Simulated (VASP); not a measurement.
# A few sheets of TaSeS: what the settings do to the level below the vacuum, part 4 of 5

How far does the level below the vacuum of a few sheets of TaSeS depend on the numerical settings, and how far on the functional?

VASP 6.6.1, plane waves and PAW; the level of theory is named at each step.

So far, highest filled level below the vacuum (eV): step 2 (the base run) 5.19; step 3 (another mesh, mesh points along a 3, k-mesh 3×3×1) 5.61; step 11 (a lower cutoff, ENCUT 210) 5.17.

### 12. A lower cutoff, ENCUT 280

Level of this step: PBEsol; plane waves and PAW (S, Ta, Se) (VASP).

File INCAR:

```
SYSTEM = TaSeS
PREC = Normal
ENCUT = 280
EDIFF = 1E-06
NELM = 120
ISMEAR = 0
SIGMA = 0.05
LREAL = .FALSE.
ALGO = Normal
GGA = PS
NBANDS = 23
LORBIT = 11
LWAVE = .FALSE.
LCHARG = .FALSE.
KPAR = 4
IDIPOL = 3
LDIPOL = .TRUE.
DIPOL = 0.5 0.5 0.501
LVHAR = .TRUE.
LVACPOTAV = .TRUE.
```

File POSCAR:

```
TaSeS
1.0
    3.4333277680      0.0000000000      0.0000000000
   -1.7166638840      2.9733490670      0.0000000000
    0.0000000000      0.0000000000     24.6100817206
S Ta Se
2 2 2
Direct
    0.3333333330      0.6666666670      0.6952468470
    0.3333333330      0.6666666670      0.4351928550
    0.0000000000      0.0000000000      0.6341606840
    0.0000000000      0.0000000000      0.3741066920
    0.6666666670      0.3333333330      0.5648071450
    0.6666666670      0.3333333330      0.3047531530
```

File KPOINTS:

```
Automatic mesh
0
Gamma
9 9 1
0 0 0
```

Potentials, in the order of the species: S, Ta and Se (PBE family, release 64).

Run with:

```
$ mpirun -np 4 vasp_std
```

Log:

```text
[... set-up lines as in an earlier step ...]
 entering main loop
       N       E                     dE             d eps       ncg     rms          rms(c)
DAV:   1     0.164545301551E+03    0.16455E+03   -0.93511E+03   552   0.716E+02
DAV:   2    -0.307676624764E+02   -0.19531E+03   -0.18987E+03   821   0.178E+02
DAV:   3    -0.495517111118E+02   -0.18784E+02   -0.18567E+02   706   0.642E+01
DAV:   4    -0.500460269396E+02   -0.49432E+00   -0.49116E+00   769   0.117E+01
[...]
DAV:  27    -0.471333414123E+02   -0.13927E-05   -0.59351E-08   528   0.103E-03    0.111E-03
DAV:  28    -0.471333424304E+02   -0.10181E-05   -0.57976E-08   528   0.834E-04    0.880E-04
DAV:  29    -0.471333427076E+02   -0.27717E-06   -0.26997E-08   528   0.637E-04
 [... a notice as in an earlier step ...]

   1 F= -.47133343E+02 E0= -.47131178E+02  d E =-.432864E-02
```

It took 10 s on 4 MPI ranks of Intel Xeon Platinum 8259CL at 2.50GHz (Skylake/Cascade Lake), shared host; peak memory 0.67 GiB; 37 s of CPU time.

Parts of OUTCAR (step 12):

```text
  Total       -4.0345295     -4.0345295     -3.6974860      0.0000000      0.0000000     -0.0000000
  in kB      -25.7293766    -25.7293766    -23.5799510      0.0000000      0.0000000     -0.0000000
  external PRESSURE =     -25.0129014 kB  Pullay stress =       0.0000000 kB

 POSITION                                       TOTAL-FORCE (eV/Angst)
 -----------------------------------------------------------------------------------
     -0.00000      1.98223     17.11008        -0.000000      0.000000     -0.524025
     -0.00000      1.98223     10.71013         0.000000     -0.000000     -0.462960
      0.00000      0.00000     15.60675        -0.000000     -0.000000      0.033049
      0.00000      0.00000      9.20680        -0.000000     -0.000000      0.043479
      1.71666      0.99112     13.89995         0.000000     -0.000000      0.433717
      1.71666      0.99112      7.50000        -0.000000     -0.000000      0.476742
 -----------------------------------------------------------------------------------
    total drift:                                0.000080      0.000110     -0.000073

  FREE ENERGIE OF THE ION-ELECTRON SYSTEM (eV)
  ---------------------------------------------------
  free  energy   TOTEN  =       -47.1333427076 eV

  energy  without entropy=      -47.1290140670  energy(sigma->0) =      -47.13117839

[... 1 part as in an earlier step ...]

[... 2 further parts left out ...]
[key lines of the parts left out:]
E-fermi :  -0.0965
```

This step gave:

```
electronic cycles                          : 29
free energy (TOTEN)                        : -47.13 eV
energy at zero smearing                    : -47.13 eV
Fermi energy                               : -0.0965 eV
dipole moment                              : 0, 0, 0.02003 e·Å
vacuum levels                              : 5.092, 4.736 eV
work functions of the upper and lower face : 5.188, 4.832 eV
highest filled level below the vacuum      : 5.188 eV
```

Against the base run its depth below the vacuum changes by -0.00 eV and the energy by +3.2 meV an atom.

### 13. Another smearing width, SIGMA 0.02

The width trades sharpness at the Fermi level against the mesh needed.

Changes to INCAR since step 12:

```diff
@@ -2,3 +2,3 @@
 PREC = Normal
-ENCUT = 280
+ENCUT = 350
 EDIFF = 1E-06
@@ -6,3 +6,3 @@
 ISMEAR = 0
-SIGMA = 0.05
+SIGMA = 0.02
 LREAL = .FALSE.
```

POSCAR is that of step 12.

KPOINTS is that of step 12.

Run with:

```
$ mpirun -np 4 vasp_std
```

Log:

```text
[... set-up lines as in an earlier step ...]
 entering main loop
       N       E                     dE             d eps       ncg     rms          rms(c)
DAV:   1     0.186573492248E+03    0.18657E+03   -0.10316E+04   552   0.848E+02
DAV:   2    -0.278724082020E+02   -0.21445E+03   -0.20875E+03   852   0.189E+02
DAV:   3    -0.494654856543E+02   -0.21593E+02   -0.21317E+02   699   0.692E+01
DAV:   4    -0.500577240274E+02   -0.59224E+00   -0.58968E+00   746   0.130E+01
[...]
DAV:  26    -0.471497199981E+02   -0.95182E-05   -0.28605E-07   537   0.188E-03    0.155E-03
DAV:  27    -0.471497270215E+02   -0.70234E-05   -0.79223E-07   560   0.285E-03    0.732E-04
DAV:  28    -0.471497273186E+02   -0.29711E-06   -0.55931E-08   528   0.127E-03
 [... a notice as in an earlier step ...]

   1 F= -.47149727E+02 E0= -.47148904E+02  d E =-.164604E-02
```

It took 13 s on 4 MPI ranks; peak memory 0.79 GiB; 47 s of CPU time.

Parts of OUTCAR (step 13):

```text
  Total       -3.8693078     -3.8693078     -3.5331588      0.0000000      0.0000000     -0.0000000
  in kB      -24.6757090    -24.6757091    -22.5319884      0.0000000      0.0000000     -0.0000000
  external PRESSURE =     -23.9611355 kB  Pullay stress =       0.0000000 kB

 POSITION                                       TOTAL-FORCE (eV/Angst)
 -----------------------------------------------------------------------------------
     -0.00000      1.98223     17.11008         0.000000      0.000000     -0.533322
     -0.00000      1.98223     10.71013        -0.000000     -0.000000     -0.470385
      0.00000      0.00000     15.60675        -0.000000      0.000000      0.041705
      0.00000      0.00000      9.20680        -0.000000     -0.000000      0.053403
      1.71666      0.99112     13.89995        -0.000000     -0.000000      0.431275
      1.71666      0.99112      7.50000        -0.000000     -0.000000      0.477324
 -----------------------------------------------------------------------------------
    total drift:                               -0.000007     -0.000029     -0.000063

  FREE ENERGIE OF THE ION-ELECTRON SYSTEM (eV)
  ---------------------------------------------------
  free  energy   TOTEN  =       -47.1497273186 eV

  energy  without entropy=      -47.1480812755  energy(sigma->0) =      -47.14890430

[... 2 parts as in an earlier step ...]

[... 1 further part left out ...]
[key lines of the parts left out:]
E-fermi :  -0.1213
```

Numbers from this step:

```yaml
electronic_cycles: 28
free_energy_toten: -47.15 eV
energy_at_zero_smearing: -47.15 eV
fermi_energy: -0.1213 eV
dipole_moment: 0, 0, 0.01998 e·Å
vacuum_levels: 5.093, 4.738 eV
work_functions_of_the_upper_and_lower_face: 5.214, 4.859 eV
highest_filled_level_below_the_vacuum: 5.214 eV
```

Against the base run its depth below the vacuum changes by +0.02 eV and the energy by +0.2 meV an atom.

### 14. Another smearing width, SIGMA 0.4

Changes to INCAR since step 13:

```diff
@@ -6,3 +6,3 @@
 ISMEAR = 0
-SIGMA = 0.02
+SIGMA = 0.4
 LREAL = .FALSE.
```

POSCAR is that of step 13.

KPOINTS is that of step 13.

Run with:

```
$ mpirun -np 4 vasp_std
```

Log:

```text
[... set-up lines as in an earlier step ...]
 entering main loop
       N       E                     dE             d eps       ncg     rms          rms(c)
DAV:   1     0.186476071368E+03    0.18648E+03   -0.10316E+04   552   0.848E+02
DAV:   2    -0.279447748141E+02   -0.21442E+03   -0.20864E+03   852   0.189E+02
DAV:   3    -0.495546511168E+02   -0.21610E+02   -0.21319E+02   699   0.692E+01
DAV:   4    -0.501467985610E+02   -0.59215E+00   -0.58933E+00   746   0.130E+01
[...]
DAV:  26    -0.472853441426E+02   -0.53143E-05   -0.36964E-07   537   0.185E-03    0.627E-04
DAV:  27    -0.472853466877E+02   -0.25451E-05   -0.13310E-07   528   0.106E-03    0.553E-04
DAV:  28    -0.472853472909E+02   -0.60328E-06   -0.51668E-08   528   0.806E-04
 [... a notice as in an earlier step ...]

   1 F= -.47285347E+02 E0= -.47161969E+02  d E =-.246757E+00
```

It took 13 s on 4 MPI ranks; peak memory 0.78 GiB.

Parts of OUTCAR (step 14):

```text
  Total       -3.7677362     -3.7677362     -3.4972415      0.0000000      0.0000000      0.0000000
  in kB      -24.0279570    -24.0279570    -22.3029336      0.0000000      0.0000000      0.0000000
  external PRESSURE =     -23.4529492 kB  Pullay stress =       0.0000000 kB

 POSITION                                       TOTAL-FORCE (eV/Angst)
 -----------------------------------------------------------------------------------
     -0.00000      1.98223     17.11008        -0.000000      0.000000     -0.525452
     -0.00000      1.98223     10.71013        -0.000000     -0.000000     -0.483261
      0.00000      0.00000     15.60675         0.000000     -0.000000      0.030587
      0.00000      0.00000      9.20680         0.000000     -0.000000      0.072998
      1.71666      0.99112     13.89995         0.000000     -0.000000      0.440456
      1.71666      0.99112      7.50000         0.000000     -0.000000      0.464672
 -----------------------------------------------------------------------------------
    total drift:                               -0.000007     -0.000028     -0.000060

  FREE ENERGIE OF THE ION-ELECTRON SYSTEM (eV)
  ---------------------------------------------------
  free  energy   TOTEN  =       -47.2853472909 eV

  energy  without entropy=      -47.0385900638  energy(sigma->0) =      -47.16196868

[... 2 parts as in an earlier step ...]

[... 1 further part left out ...]
[key lines of the parts left out:]
E-fermi :  -0.0502
```

This step gave:

- free energy (TOTEN): -47.29 eV
- energy at zero smearing: -47.16 eV
- Fermi energy: -0.0502 eV
- dipole moment: 0, 0, 0.02117 e·Å
- vacuum levels: 5.107, 4.732 eV
- work functions of the upper and lower face: 5.157, 4.782 eV
- highest filled level below the vacuum: 5.157 eV

Against the base run its depth below the vacuum changes by -0.03 eV and the energy by -2.0 meV an atom.

### 15. Another level, functional LDA, disp none

This step: LDA; plane waves and PAW (S, Ta, Se) (VASP 6.6.1).

Beside the numerical settings stands the choice of exchange and correlation.

Changes to INCAR since step 14:

```diff
@@ -6,6 +6,6 @@
 ISMEAR = 0
-SIGMA = 0.4
+SIGMA = 0.05
 LREAL = .FALSE.
 ALGO = Normal
-GGA = PS
+GGA = CA
 NBANDS = 23
```

POSCAR is that of step 14.

KPOINTS is that of step 14.

Run with:

```
$ mpirun -np 4 vasp_std
```

Log:

```text
[banner, memory and clock lines left out]
running    4 mpi-ranks, on    1 nodes
 distrk:  each k-point on    1 cores,    4 groups
 distr:  one band on    1 cores,    1 groups

 POSCAR found type information on POSCAR S TaSe
 POSCAR found :  3 types and       6 ions
 [... a notice as in an earlier step ...]

 LDA part: xc-table for (Slater(with rela. corr.)+CA(PZ))
 , standard interpolation
 POSCAR, INCAR and KPOINTS ok, starting setup
 FFT: planning ... GRIDC
 FFT: planning ... GRID_SOFT
 FFT: planning ... GRID
 WAVECAR not read
 entering main loop
       N       E                     dE             d eps       ncg     rms          rms(c)
DAV:   1     0.185691183402E+03    0.18569E+03   -0.10320E+04   552   0.848E+02
DAV:   2    -0.293596364657E+02   -0.21505E+03   -0.20948E+03   852   0.190E+02
DAV:   3    -0.512720820658E+02   -0.21912E+02   -0.21634E+02   699   0.698E+01
DAV:   4    -0.518915806483E+02   -0.61950E+00   -0.61672E+00   754   0.133E+01
DAV:   5    -0.519113029854E+02   -0.19722E-01   -0.19712E-01   748   0.231E+00    0.239E+01
DAV:   6    -0.493221033545E+02    0.25892E+01   -0.10078E+01   657   0.127E+01    0.120E+01
DAV:   7    -0.490689524502E+02    0.25315E+00   -0.32505E+00   752   0.816E+00    0.360E+00
DAV:   8    -0.517450594842E+02   -0.26761E+01   -0.26579E+01   878   0.138E+01    0.531E+00
DAV:   9    -0.488940312810E+02    0.28510E+01   -0.70313E+00   914   0.101E+01    0.892E-01
DAV:  10    -0.489007556341E+02   -0.67244E-02   -0.36104E-01   778   0.268E+00    0.561E-01
DAV:  11    -0.488998938454E+02    0.86179E-03   -0.25833E-02   728   0.814E-01    0.280E-01
DAV:  12    -0.488993954959E+02    0.49835E-03   -0.37837E-03   785   0.304E-01    0.132E-01
DAV:  13    -0.488993234340E+02    0.72062E-04   -0.78624E-04   729   0.151E-01    0.631E-02
DAV:  14    -0.488993992981E+02   -0.75864E-04   -0.19403E-04   713   0.731E-02    0.359E-02
DAV:  15    -0.488995311329E+02   -0.13183E-03   -0.10454E-04   720   0.480E-02    0.284E-02
DAV:  16    -0.488997081154E+02   -0.17698E-03   -0.13373E-04   713   0.443E-02    0.165E-02
DAV:  17    -0.488997791064E+02   -0.70991E-04   -0.28749E-05   720   0.250E-02    0.134E-02
DAV:  18    -0.488998712408E+02   -0.92134E-04   -0.24925E-05   720   0.208E-02    0.896E-03
DAV:  19    -0.488999289884E+02   -0.57748E-04   -0.13477E-05   712   0.131E-02    0.941E-03
DAV:  20    -0.488999473634E+02   -0.18375E-04   -0.20172E-06   560   0.774E-03    0.591E-03
DAV:  21    -0.488999825389E+02   -0.35176E-04   -0.76147E-06   720   0.111E-02    0.490E-03
DAV:  22    -0.488999946997E+02   -0.12161E-04   -0.14051E-06   553   0.652E-03    0.264E-03
DAV:  24    -0.489000280863E+02   -0.24550E-04   -0.14134E-06   532   0.376E-03    0.222E-03
DAV:  25    -0.489000345180E+02   -0.64317E-05   -0.19880E-07   528   0.183E-03    0.128E-03
DAV:  26    -0.489000389223E+02   -0.44043E-05   -0.40402E-07   530   0.265E-03    0.101E-03
DAV:  27    -0.489000408976E+02   -0.19753E-05   -0.10127E-07   528   0.156E-03    0.387E-04
DAV:  28    -0.489000421320E+02   -0.12344E-05   -0.62658E-08   507   0.841E-04    0.230E-04
DAV:  29    -0.489000427505E+02   -0.61846E-06   -0.35052E-08   500   0.603E-04
 [... a notice as in an earlier step ...]

   1 F= -.48900043E+02 E0= -.48897918E+02  d E =-.424898E-02
```

Elapsed: 12 s, on 4 MPI ranks; peak memory 0.7 GiB; 42 s of CPU time.

From OUTCAR (step 15):

```text
   NELECT =      34.0000    total number of electrons

 dipolmoment           0.000000      0.000000      0.018949 electrons x Angstroem

 E-fermi :  -0.2791

 k-point     1 :       0.0000    0.0000    0.0000
  band No.  band energies     occupation
    ...
     12      -2.2362      2.00000
     13      -0.4605      2.00000
     14      -0.4605      2.00000
     15      -0.4084      1.99975
     16      -0.4084      1.99975
     17      -0.0770      0.00000
     18      -0.0770      0.00000
     19      -0.0682      0.00000
     20      -0.0682      0.00000
     21      -0.0667      0.00000
    ...

  Total       -5.2063242     -5.2063242     -4.9451996      0.0000000     -0.0000000      0.0000000
  in kB      -33.2022541    -33.2022541    -31.5369864      0.0000000     -0.0000000      0.0000000
  external PRESSURE =     -32.6471649 kB  Pullay stress =       0.0000000 kB

 POSITION                                       TOTAL-FORCE (eV/Angst)
 -----------------------------------------------------------------------------------
     -0.00000      1.98223     17.11008        -0.000000      0.000000     -0.710759
     -0.00000      1.98223     10.71013         0.000000     -0.000000     -0.575209
      0.00000      0.00000     15.60675         0.000000      0.000000      0.029506
      0.00000      0.00000      9.20680         0.000000      0.000000      0.050283
      1.71666      0.99112     13.89995         0.000000      0.000000      0.544548
      1.71666      0.99112      7.50000        -0.000000      0.000000      0.661631
 -----------------------------------------------------------------------------------
    total drift:                               -0.000006     -0.000030     -0.000054

  FREE ENERGIE OF THE ION-ELECTRON SYSTEM (eV)
  ---------------------------------------------------
  free  energy   TOTEN  =       -48.9000427505 eV

  energy  without entropy=      -48.8957937701  energy(sigma->0) =      -48.89791826

 vacuum level on the upper side and lower side of the slab         5.111         4.775

[... 8 parts as in an earlier step ...]

[... 9 further parts left out ...]
```

The PAW data sets were made with PBE, though LDA sets exist; this is a small mismatch.

Numbers from this step:

```
electronic cycles                          : 29
free energy (TOTEN)                        : -48.90 eV
energy at zero smearing                    : -48.90 eV
Fermi energy                               : -0.2791 eV
dipole moment                              : 0, 0, 0.01895 e·Å
vacuum levels                              : 5.111, 4.775 eV
work functions of the upper and lower face : 5.390, 5.054 eV
highest filled level below the vacuum      : 5.390 eV
```

Force by atom:

| atom | x (eV/Å) | y (eV/Å) | z (eV/Å) | size |
| --- | --- | --- | --- | --- |
| S1 | 0.000 | 0.000 | -0.711 | 0.711 |
| S2 | 0.000 | 0.000 | -0.575 | 0.575 |
| Ta3 | 0.000 | 0.000 | 0.030 | 0.030 |
| Ta4 | 0.000 | 0.000 | 0.050 | 0.050 |
| Se5 | 0.000 | 0.000 | 0.545 | 0.545 |
| Se6 | 0.000 | 0.000 | 0.662 | 0.662 |

Against the base run its depth below the vacuum changes by +0.20 eV.

### 16. Another level, functional PBE, disp none

This step: PBE; plane waves and PAW (S, Ta, Se) (VASP 6.6.1).

Changes to INCAR since step 15:

```diff
@@ -9,3 +9,3 @@
 ALGO = Normal
-GGA = CA
+GGA = PE
 NBANDS = 23
```

POSCAR is that of step 15.

KPOINTS is that of step 15.

Run with:

```
$ mpirun -np 4 vasp_std
```

Log:

```text
[banner, memory and clock lines left out]
running    4 mpi-ranks, on    1 nodes
[...]
LDA part: xc-table for (Slater+PW92), standard interpolation
 POSCAR, INCAR and KPOINTS ok, starting setup
[...]
entering main loop
       N       E                     dE             d eps       ncg     rms          rms(c)
DAV:   1     0.189402444490E+03    0.18940E+03   -0.10313E+04   552   0.847E+02
DAV:   2    -0.251177764432E+02   -0.21452E+03   -0.20873E+03   852   0.189E+02
DAV:   3    -0.468107480749E+02   -0.21693E+02   -0.21418E+02   699   0.693E+01
DAV:   4    -0.473958797008E+02   -0.58513E+00   -0.58247E+00   738   0.130E+01
[...]
DAV:  30    -0.443633601527E+02   -0.18857E-05   -0.19139E-07   528   0.220E-03    0.683E-04
DAV:  31    -0.443633619433E+02   -0.17907E-05   -0.18311E-07   521   0.191E-03    0.122E-03
DAV:  32    -0.443633622698E+02   -0.32644E-06   -0.36114E-08   528   0.102E-03
 [... a notice as in an earlier step ...]

   1 F= -.44363362E+02 E0= -.44361188E+02  d E =-.434927E-02
```

The job ended after 14 s (4 MPI ranks; peak memory 0.79 GiB).

From OUTCAR (step 16):

```text
  Total       -0.6218553     -0.6218553     -1.0296436      0.0000000      0.0000000      0.0000000
  in kB       -3.9657532     -3.9657532     -6.5663386      0.0000000      0.0000000      0.0000000
  external PRESSURE =      -4.8326150 kB  Pullay stress =       0.0000000 kB

 POSITION                                       TOTAL-FORCE (eV/Angst)
 -----------------------------------------------------------------------------------
     -0.00000      1.98223     17.11008        -0.000000      0.000000     -0.216897
     -0.00000      1.98223     10.71013         0.000000      0.000000     -0.252933
      0.00000      0.00000     15.60675        -0.000000     -0.000000      0.075577
      0.00000      0.00000      9.20680        -0.000000     -0.000000      0.076073
      1.71666      0.99112     13.89995         0.000000     -0.000000      0.189674
      1.71666      0.99112      7.50000        -0.000000     -0.000000      0.128505
 -----------------------------------------------------------------------------------
    total drift:                               -0.000007     -0.000028     -0.000079

  FREE ENERGIE OF THE ION-ELECTRON SYSTEM (eV)
  ---------------------------------------------------
  free  energy   TOTEN  =       -44.3633622698 eV

  energy  without entropy=      -44.3590130012  energy(sigma->0) =      -44.36118764

[... 2 parts as in an earlier step ...]

[... 1 further part left out ...]
[key lines of the parts left out:]
E-fermi :  -0.0058
```

Against the base run its depth below the vacuum changes by -0.04 eV.

(Part 4 of 5 ends here.)

[Lines on the potential files, build, host, timing and source positions are cut from VASP's logs without a mark.]

[Logs are printed without paths, hosts, clocks, repeated set-up lines and the standing remarks that a program may print on its own settings, such as how far it seeks lower states.]

[Hosts, paths, dates, database ids (printed as entryN), source tags and the programs' standing remarks are cut or masked in the printed files.]

[In band tables of VASP the shares of atoms and orbitals are scaled to a sum of 1 inside the atoms' spheres.]

[Runs that stopped without an error message from VASP are left out.]

[VASP counts the dipole in electrons times Å, so a positive number points the physical dipole along −c.]
